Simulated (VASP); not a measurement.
# InGaAsP: structure and properties in VASP, part 4 of 4

What structure does InGaAsP take at this level, and what are its properties? The cell is invented: it takes the structure of a Materials Project entry for InGaAs2 (space group 160 there), with some of its atoms replaced by other elements, volume scaled by an estimate. It may not be a known or stable phase.

VASP 6.6.1, plane waves and PAW; the level of theory is named at each step.

So far. Step 5 (Band structure (PBEsol)): There is no gap at this level: valence and conduction bands touch or overlap by little. Step 6 (Density of states (PBEsol)): The finer mesh and the other smearing move the Fermi level by -0.00 eV from the 6×6×6 run, a small shift, which tests the Fermi level alone. Of the states within 0.3 eV of the Fermi level, the largest shares in the PAW spheres are As p 35 %, In p 9 % and P p 6 %. The relaxed cell has a = 4.070, c = 20.097 Å (conventional setting).

## 7. Bands along the symmetry lines (PBEsol + SOC)

This step: PBEsol, spin-orbit coupling; plane waves and PAW (In_d, As, Ga_d, P); invented cell (VASP 6.6.1).

Levels along the symmetry lines show where the bands peak and cross; KPOINTS_OPT computes them in the converged potential. Spin-orbit coupling needs spinors and the noncollinear program, where each band holds one electron.

Contents of INCAR:

```
SYSTEM = InGaAsP
PREC = Accurate
ENCUT = 400
EDIFF = 1E-06
NELM = 100
ISMEAR = 0
SIGMA = 0.05
LREAL = .FALSE.
ALGO = Normal
GGA = PS
LNONCOLLINEAR = .TRUE.
MAGMOM = 0 0 0 0 0 0 0 0 0 0 0 0
NBANDS = 48
GGA_COMPAT = .FALSE.
LASPH = .TRUE.
LSORBIT = .TRUE.
LORBIT = 11
LWAVE = .FALSE.
LCHARG = .FALSE.
KPAR = 2
```

Contents of POSCAR:

```
InGaAsP
1.0
    2.0348332696      1.1748108590      6.6989738757
   -2.0348332696      1.1748108590      6.6989738757
    0.0000000000     -2.3496226582      6.6989738711
In As Ga P
1 1 1 1
Direct
    0.6216017006      0.6216017006      0.6216017006
    0.0059138282      0.0059138282      0.0059138282
    0.1273576380      0.1273576380      0.1273576380
    0.4951278330      0.4951278330      0.4951278330
```

Contents of KPOINTS:

```
Automatic mesh
0
Gamma
5 5 5
0 0 0
```

Contents of KPOINTS_OPT:

```
Line mode
16
Line-mode
Reciprocal
  0.00000000   0.00000000   0.00000000 GAMMA
  0.50000000   0.00000000   0.00000000 L

  0.50000000   0.00000000   0.00000000 L
  0.50000000   0.18717018  -0.18717018 B1

  0.81282982   0.50000000   0.18717018 B
  0.50000000   0.50000000   0.50000000 Z

  0.50000000   0.50000000   0.50000000 Z
  0.00000000   0.00000000   0.00000000 GAMMA

  0.00000000   0.00000000   0.00000000 GAMMA
  0.34358509   0.00000000  -0.34358509 X

  0.65641491   0.34358509   0.00000000 Q
  0.50000000   0.50000000   0.00000000 F

  0.50000000   0.50000000   0.00000000 F
  0.65641491   0.65641491   0.18717018 P1

  0.65641491   0.65641491   0.18717018 P1
  0.50000000   0.50000000   0.50000000 Z

  0.50000000   0.00000000   0.00000000 L
  0.81282982   0.34358509   0.34358509 P
```

PAW data sets: In_d, As, Ga_d and P (PBE family, release 64).

The run is started by

```
mpirun -np 2 vasp_ncl
```

The log of the run:

```text
[... set-up lines as in an earlier step ...]
 entering main loop
       N       E                     dE             d eps       ncg     rms          rms(c)
DAV:   1     0.308646749713E+03    0.30865E+03   -0.13978E+04  3552   0.165E+03
DAV:   2     0.310116613437E+02   -0.27764E+03   -0.26612E+03  3480   0.480E+02
DAV:   3    -0.157767903002E+02   -0.46788E+02   -0.45560E+02  3976   0.178E+02
DAV:   4    -0.185914211706E+02   -0.28146E+01   -0.27996E+01  4296   0.436E+01
DAV:   5    -0.186847443132E+02   -0.93323E-01   -0.93273E-01  4856   0.839E+00    0.662E+00
DAV:   6    -0.181472748763E+02    0.53747E+00   -0.88914E-01  4784   0.158E+01    0.360E+00
DAV:   7    -0.180875892818E+02    0.59686E-01   -0.45766E-01  5088   0.480E+00    0.120E+00
DAV:   8    -0.180834946774E+02    0.40946E-02   -0.51295E-02  4496   0.261E+00    0.815E-01
DAV:   9    -0.180835830697E+02   -0.88392E-04   -0.69596E-03  5232   0.687E-01    0.337E-01
DAV:  10    -0.180835680776E+02    0.14992E-04   -0.27584E-03  4648   0.842E-01    0.148E-01
DAV:  11    -0.180836272875E+02   -0.59210E-04   -0.43104E-04  4288   0.264E-01    0.486E-02
DAV:  12    -0.180836463290E+02   -0.19041E-04   -0.64037E-05  5128   0.697E-02    0.268E-02
DAV:  13    -0.180836471546E+02   -0.82567E-06   -0.10896E-05  4384   0.246E-02    0.105E-02
DAV:  14    -0.180836476995E+02   -0.54481E-06   -0.13963E-06  3328   0.115E-02
   1 F= -.18083648E+02 E0= -.18083545E+02  d E =-.206143E-03  mag=    -0.0000    -0.0000     0.0000
 Start KPOINTS_OPT (optional k-point list driver)
k-point batch [1-35\144]
       N       E                     dE             ncg
DAV:   1     0.417043032398E+04   -0.21178E+05     3552
DAV:   2    -0.559353183292E+04   -0.97640E+04     3504
DAV:   3    -0.721970967886E+04   -0.16262E+04     3888
DAV:   4    -0.731420343999E+04   -0.94494E+02     4344
DAV:   5    -0.731718947484E+04   -0.29860E+01     4752
DAV:   6    -0.731728304863E+04   -0.93574E-01     5288
DAV:   7    -0.731728707093E+04   -0.40223E-02     5216
DAV:   8    -0.731728717939E+04   -0.10845E-03     5248
DAV:   9    -0.731728718520E+04   -0.58141E-05     3840
DAV:  10    -0.731728718565E+04   -0.44574E-06     2616
[...]
k-point batch [141-144\144]
       N       E                     dE             ncg
DAV:   1     0.226675182182E+05   -0.33368E+04      400
DAV:   2     0.215740892633E+05   -0.10934E+04      408
DAV:   3     0.214004930933E+05   -0.17360E+03      448
DAV:   4     0.213906855057E+05   -0.98076E+01      472
DAV:   5     0.213902909477E+05   -0.39456E+00      544
DAV:   6     0.213902786800E+05   -0.12268E-01      576
DAV:   7     0.213902781312E+05   -0.54884E-03      616
DAV:   8     0.213902781193E+05   -0.11909E-04      584
DAV:   9     0.213902781188E+05   -0.47680E-06      384
```

Wall time 21 min (2 MPI ranks of AMD EPYC 7R43, shared host); peak memory 1.7 GiB.

OUTCAR, selected parts (step 7):

```text
   k-points           NKPTS =     35   k-points in BZ     NKDIM =     35   number of bands    NBANDS=     48

   NELECT =      36.0000    total number of electrons

 E-fermi :   4.7880

 k-point     1 :       0.0000    0.0000    0.0000
  band No.  band energies     occupation
    ...
     32       4.2046      1.00000
     33       4.6067      1.00000
     34       4.6067      1.00000
     35       4.6980      0.99454
     36       4.6980      0.99454
     37       4.8350      0.09213
     38       4.8350      0.09213
     39       5.8928      0.00000
     40       5.8928      0.00000
     41       7.9635      0.00000
    ...

  Total        0.0826083      0.0826083      0.0018158      0.0000000      0.0000000      0.0000000
  in kB        1.3774571      1.3774562      0.0302780      0.0000000      0.0000000      0.0000000
  external PRESSURE =       0.9283971 kB  Pullay stress =       0.0000000 kB

 POSITION                                       TOTAL-FORCE (eV/Angst)
 -----------------------------------------------------------------------------------
      0.00000     -0.00000     12.49228         0.000000      0.000000     -0.022476
      0.00000     -0.00000      0.11885         0.000000     -0.000000      0.008413
      0.00000     -0.00000      2.55950         0.000000     -0.000000      0.009123
      0.00000     -0.00000      9.95055         0.000000     -0.000000      0.004940
 -----------------------------------------------------------------------------------
    total drift:                               -0.000000     -0.000032     -0.001225

  FREE ENERGIE OF THE ION-ELECTRON SYSTEM (eV)
  ---------------------------------------------------
  free  energy   TOTEN  =       -18.0836476995 eV

  energy  without entropy=      -18.0834415560  energy(sigma->0) =      -18.08354463

 Spin-Orbit-Coupling matrix elements
 Ion:    1  E_soc:     -0.0756775
 Ion:    2  E_soc:     -0.0263919
 Ion:    3  E_soc:     -0.0112231
 Ion:    4  E_soc:     -0.0010110

 magnetization (x)
# of ion       s       p       d       tot
------------------------------------------
    1        0.000   0.000   0.000   0.000
    2        0.000   0.000   0.000   0.000
    3        0.000   0.000   0.000   0.000
    4        0.000   0.000   0.000   0.000
--------------------------------------------------
tot          0.000   0.000   0.000   0.000

 magnetization (y)
# of ion       s       p       d       tot
------------------------------------------
    1        0.000   0.000  -0.000   0.000
    2        0.000   0.000   0.000   0.000
    3        0.000  -0.000   0.000  -0.000
    4        0.000   0.000   0.000   0.000
--------------------------------------------------
tot          0.000   0.000   0.000   0.000

 magnetization (z)
# of ion       s       p       d       tot
------------------------------------------
    1        0.000   0.000   0.000   0.000
    2        0.000   0.000   0.000   0.000
    3        0.000   0.000   0.000   0.000
    4        0.000   0.000   0.000   0.000
--------------------------------------------------
tot          0.000   0.000   0.000   0.000

[... 6 parts as in an earlier step ...]

[... 10 further parts left out ...]
```

LASPH is switched on together with spin-orbit coupling, so the change from the scalar run holds both.

This step gave:

| Property | Result |
| --- | --- |
| bands | 48 |
| irreducible k-points | 35 |
| free energy (TOTEN) | -18.08 eV |
| energy at zero smearing | -18.08 eV |
| Fermi energy | 4.788 eV |
| pressure | 0.09284 GPa |

On-site spin-orbit energy by atom:

```
atom  on-site spin-orbit energy (eV)
 In1                         -0.0757
 As2                         -0.0264
 Ga3                         -0.0112
  P4                         -0.0010
```

Electronic bands along the path, in eV, zero at the Fermi level; # counts the bands kept:

```
          point     #9    #10    #11    #12   #13   #14   #15   #16
              Γ  -0.18  -0.18  -0.09  -0.09  0.05  0.05  1.10  1.10
0.47 of the way  -1.36  -1.31  -0.96  -0.96  1.56  1.57  2.51  2.56
              L  -2.67  -2.67  -1.73  -1.73  1.33  1.33  2.54  2.54
0.47 of the way  -2.76  -2.73  -2.26  -2.23  2.72  2.72  3.38  3.42
             B1  -2.39  -2.39  -2.30  -2.28  2.04  2.06  2.20  2.21
      jump to B  -2.39  -2.39  -2.30  -2.28  2.04  2.06  2.20  2.21
0.53 of the way  -1.87  -1.86  -1.35  -1.31  2.07  2.10  2.53  2.58
              Z  -0.51  -0.51  -0.26  -0.26  0.42  0.42  2.00  2.00
0.53 of the way  -0.32  -0.32  -0.10  -0.09  0.34  0.34  1.71  1.71
              Γ  -0.18  -0.18  -0.09  -0.09  0.05  0.05  1.10  1.10
0.47 of the way  -1.97  -1.93  -0.77  -0.75  1.97  1.98  2.97  2.99
              X  -2.56  -2.52  -2.24  -2.23  1.83  1.84  3.01  3.03
      jump to Q  -2.56  -2.52  -2.24  -2.23  1.83  1.84  3.01  3.03
0.47 of the way  -2.48  -2.44  -1.80  -1.76  1.39  1.40  1.88  1.89
              F  -1.50  -1.50  -1.18  -1.18  0.61  0.61  1.09  1.09
0.47 of the way  -1.67  -1.66  -1.22  -1.21  0.74  0.74  1.16  1.16
             P1  -2.15  -2.13  -1.32  -1.31  0.97  0.97  1.45  1.46
0.47 of the way  -2.18  -2.17  -0.88  -0.87  1.41  1.42  2.40  2.42
              Z  -0.51  -0.51  -0.26  -0.26  0.42  0.42  2.00  2.00
      jump to L  -2.67  -2.67  -1.73  -1.73  1.33  1.33  2.54  2.54
0.47 of the way  -2.75  -2.75  -1.60  -1.60  1.24  1.24  2.33  2.35
              P  -2.15  -2.13  -1.32  -1.31  0.97  0.97  1.45  1.46
```

Of the projections kept (In, As, Ga, P), the largest for each band there; the rest of the weight can lie on other orbitals:

```
point       #9      #10      #11      #12      #13      #14      #15      #16
    Γ  As 0.37  As 0.37  As 0.37  As 0.37  As 0.66  As 0.66  In 0.41  In 0.41
    L   P 0.60   P 0.60  As 0.62  As 0.62  Ga 0.66  Ga 0.66  In 0.59  In 0.59
   B1  As 0.34  As 0.42  As 0.34   P 0.39  Ga 0.38  Ga 0.37  In 0.42  In 0.45
    B  As 0.34  As 0.42  As 0.34   P 0.39  Ga 0.38  Ga 0.37  In 0.42  In 0.45
    Z  As 0.69  As 0.69  As 0.70  As 0.70  Ga 0.63  Ga 0.63  In 0.53  In 0.53
    Γ  As 0.37  As 0.37  As 0.37  As 0.37  As 0.66  As 0.66  In 0.41  In 0.41
```

There is no gap at this level: valence and conduction bands touch or overlap by little.

## 8. A semilocal run for the hybrid's start

This step: PBE; plane waves and PAW (In_d, As, Ga_d, P); invented cell (VASP 6.6.1).

A hybrid converges badly from random orbitals, so a cheap semilocal run writes a WAVECAR on the same mesh first.

Contents of INCAR:

```
SYSTEM = InGaAsP
PREC = Accurate
ENCUT = 400
EDIFF = 1E-05
NELM = 100
ISMEAR = 0
SIGMA = 0.05
LREAL = .FALSE.
ALGO = Normal
GGA = PE
NBANDS = 24
LORBIT = 11
LWAVE = .TRUE.
LCHARG = .FALSE.
KPAR = 2
```

POSCAR is that of step 7.

Contents of KPOINTS:

```
Automatic mesh
0
Gamma
4 4 4
0 0 0
```

The run is started by

```
mpirun -np 2 vasp_std
```

The log of the run:

```text
[banner, memory and clock lines left out]
running    2 mpi-ranks, on    1 nodes
 distrk:  each k-point on    1 cores,    2 groups
 distr:  one band on    1 cores,    1 groups

 POSCAR found type information on POSCAR InAsGaP
 POSCAR found :  4 types and       4 ions
 LDA part: xc-table for (Slater+PW92), standard interpolation
 POSCAR, INCAR and KPOINTS ok, starting setup
 FFT: planning ... GRIDC
 FFT: planning ... GRID_SOFT
 FFT: planning ... GRID
 WAVECAR not read
 entering main loop
       N       E                     dE             d eps       ncg     rms          rms(c)
DAV:   1     0.243909600983E+03    0.24391E+03   -0.15070E+04   624   0.166E+03
DAV:   2     0.805421312130E+01   -0.23586E+03   -0.22950E+03   656   0.389E+02
DAV:   3    -0.161459453250E+02   -0.24200E+02   -0.23984E+02   784   0.123E+02
DAV:   4    -0.168932636518E+02   -0.74732E+00   -0.74677E+00   784   0.242E+01
DAV:   5    -0.169167199338E+02   -0.23456E-01   -0.23454E-01   896   0.371E+00    0.657E+00
DAV:   6    -0.163643724456E+02    0.55235E+00   -0.10630E+00   880   0.143E+01    0.374E+00
DAV:   7    -0.163195392202E+02    0.44833E-01   -0.50837E-01   984   0.418E+00    0.129E+00
DAV:   8    -0.163184864571E+02    0.10528E-02   -0.65894E-02   792   0.302E+00    0.499E-01
DAV:   9    -0.163192422924E+02   -0.75584E-03   -0.56964E-03   784   0.101E+00    0.195E-01
DAV:  10    -0.163197168110E+02   -0.47452E-03   -0.10027E-03   936   0.281E-01    0.119E-01
DAV:  11    -0.163199385884E+02   -0.22178E-03   -0.41680E-04   672   0.149E-01    0.441E-02
DAV:  12    -0.163199314041E+02    0.71843E-05   -0.24645E-05   712   0.421E-02
   1 F= -.16319931E+02 E0= -.16319338E+02  d E =-.118677E-02
 writing wavefunctions
```

Wall time 31 s (2 MPI ranks); peak memory 0.58 GiB.

Parts of OUTCAR (step 8):

```text
   k-points           NKPTS =     13   k-points in BZ     NKDIM =     13   number of bands    NBANDS=     24

   NELECT =      36.0000    total number of electrons

 E-fermi :   4.8632

 k-point     1 :       0.0000    0.0000    0.0000
  band No.  band energies     occupation
    ...
     15       3.2806      2.00000
     16       4.3723      2.00000
     17       4.8387      1.51108
     18       4.8522      1.24447
     19       4.8522      1.24446
     20       6.0956      0.00000
     21       8.2459      0.00000
     22       8.2459      0.00000
     23       8.5129      0.00000
     24       9.5187      0.00000

  Total        2.0142194      2.0142181      1.6267532     -0.0000000     -0.0000001      0.0000000
  in kB       33.5862042     33.5861834     27.1253785     -0.0000000     -0.0000012      0.0000000
  external PRESSURE =      31.4325887 kB  Pullay stress =       0.0000000 kB

 POSITION                                       TOTAL-FORCE (eV/Angst)
 -----------------------------------------------------------------------------------
      0.00000     -0.00000     12.49228         0.000000      0.000000     -0.099652
      0.00000     -0.00000      0.11885         0.000000     -0.000000      0.066214
      0.00000     -0.00000      2.55950         0.000000     -0.000000      0.053656
      0.00000     -0.00000      9.95055         0.000000      0.000000     -0.020218
 -----------------------------------------------------------------------------------
    total drift:                               -0.000000     -0.000031     -0.001602

  FREE ENERGIE OF THE ION-ELECTRON SYSTEM (eV)
  ---------------------------------------------------
  free  energy   TOTEN  =       -16.3199314041 eV

  energy  without entropy=      -16.3187446313  energy(sigma->0) =      -16.31933802

[... 6 parts as in an earlier step ...]

[... 10 further parts left out ...]
```

At this level the cell is under a pressure of 3.1 GPa, so at these settings it is away from equilibrium.

This step gave:

```yaml
scf_cycles: 12
bands: 24
irreducible_k_points: 13
free_energy_toten: -16.32 eV
energy_at_zero_smearing: -16.32 eV
fermi_energy: 4.863 eV
pressure: 3.143 GPa
```

Force by atom:

```
atom  x (eV/Å)  y (eV/Å)  z (eV/Å)    size
 In1    0.0000    0.0000   -0.0997  0.0997
 As2    0.0000    0.0000    0.0662  0.0662
 Ga3    0.0000    0.0000    0.0537  0.0537
  P4    0.0000    0.0000   -0.0202  0.0202
```

## 9. Bands along the symmetry lines (HSE06)

This step: HSE06; plane waves and PAW (In_d, As, Ga_d, P); invented cell (VASP 6.6.1).

HSE06 mixes in a quarter of exact exchange at short range, at far higher cost; in semiconductors this cures much of the gap error, while metals seldom gain.

Contents of INCAR:

```
SYSTEM = InGaAsP
PREC = Accurate
ENCUT = 400
EDIFF = 1E-06
NELM = 100
ISMEAR = 0
SIGMA = 0.05
LREAL = .FALSE.
ALGO = Normal
LHFCALC = .TRUE.
AEXX = 0.25
GGA = PE
HFSCREEN = 0.2
LASPH = .TRUE.
NBANDS = 24
PRECFOCK = Fast
LORBIT = 11
LWAVE = .FALSE.
LCHARG = .FALSE.
KPAR = 2
```

POSCAR is that of step 8.

KPOINTS is that of step 8.

Changes to KPOINTS_OPT since step 7:

```diff
@@ -1,3 +1,3 @@
 Line mode
-16
+6
 Line-mode
```

The run starts from files that an earlier step left in the folder.

The run is started by

```
mpirun -np 2 vasp_std
```

The log of the run:

```text
[banner, memory and clock lines left out]
running    2 mpi-ranks, on    1 nodes
[...]
LDA part: xc-table for (Slater+PW92), standard interpolation
 found WAVECAR, reading the header
 POSCAR, INCAR and KPOINTS ok, starting setup
[...]
reading WAVECAR
 the WAVECAR file was read successfully
 initial charge from wavefunction
 entering main loop
       N       E                     dE             d eps       ncg     rms          rms(c)
DAV:   1    -0.195978043485E+02   -0.19598E+02   -0.12285E+00   840   0.166E+01    0.439E+00
DAV:   2    -0.196087469366E+02   -0.10943E-01   -0.13667E-01   752   0.366E+00    0.365E+00
DAV:   3    -0.196059651358E+02    0.27818E-02   -0.11802E-02   904   0.126E+00    0.270E+00
DAV:   4    -0.196050719622E+02    0.89317E-03   -0.18125E-03   848   0.398E-01    0.168E+00
[...]
DAV:   8    -0.196046811630E+02    0.97459E-05   -0.55663E-06   720   0.172E-02    0.233E-01
DAV:   9    -0.196046781484E+02    0.30146E-05   -0.22144E-06   680   0.104E-02    0.141E-01
DAV:  10    -0.196046773647E+02    0.78375E-06   -0.71428E-07   544   0.699E-03
   1 F= -.19604677E+02 E0= -.19604677E+02  d E =-.112274E-17
 Start KPOINTS_OPT (optional k-point list driver)
k-point batch [1-13\54]
       N       E                     dE             ncg
```

It took 39 min on 2 MPI ranks.

The run was cut off at its time limit.

The self-consistent loop had finished, and the limit fell in the path of KPOINTS_OPT; fewer path points or more time would be the way on.

## 10. Summary of results

| Item | Value |
| --- | --- |
| relaxed volume | 24.02 Å³/atom |
| relaxed conventional cell a, b, c | 4.070, 4.070, 20.097 Å; angles 90.0, 90.0, 120.0° |
| space group after relaxing, within 0.02 Å | R3m (No. 160) |
| band gap | none; the bands touch or overlap by little |
| DOS at the Fermi level | 0 states/eV/cell |
| band gap (PBEsol + SOC) | none; the bands touch or overlap by little |

With PBEsol, InGaAsP relaxes to 24.02 Å³/atom in space group R3m (held by the symmetry of the run) and has valence and conduction bands that touch or overlap by little (a semimetal, or a small gap that this level closes). Not obtained: bands along the symmetry lines (HSE06), because the run hit its time limit. Band structure (PBEsol): Of the bands kept, 1 crosses the Fermi level on this path. Bands along the symmetry lines (PBEsol + SOC): Of the bands kept, 2 cross the Fermi level on this path (spinor bands, one electron each). LASPH was switched on together with spin-orbit coupling, so shifts put down to the coupling hold both changes. No search among competing phases was made. All values are for a static lattice at zero temperature.

[Lines on the potential files, build, host, timing and source positions are cut from VASP's logs without a mark.]

[Logs are printed without paths, hosts, clocks, repeated set-up lines and the standing remarks that a program may print on its own settings, such as how far it seeks lower states.]

[Hosts, paths, dates, database ids (printed as entryN), source tags and the programs' standing remarks are cut or masked in the printed files.]

[A measured line is paired with the nearest computed mode of its activity, which favours agreement.]

[In band tables of VASP the shares of atoms and orbitals are scaled to a sum of 1 inside the atoms' spheres.]
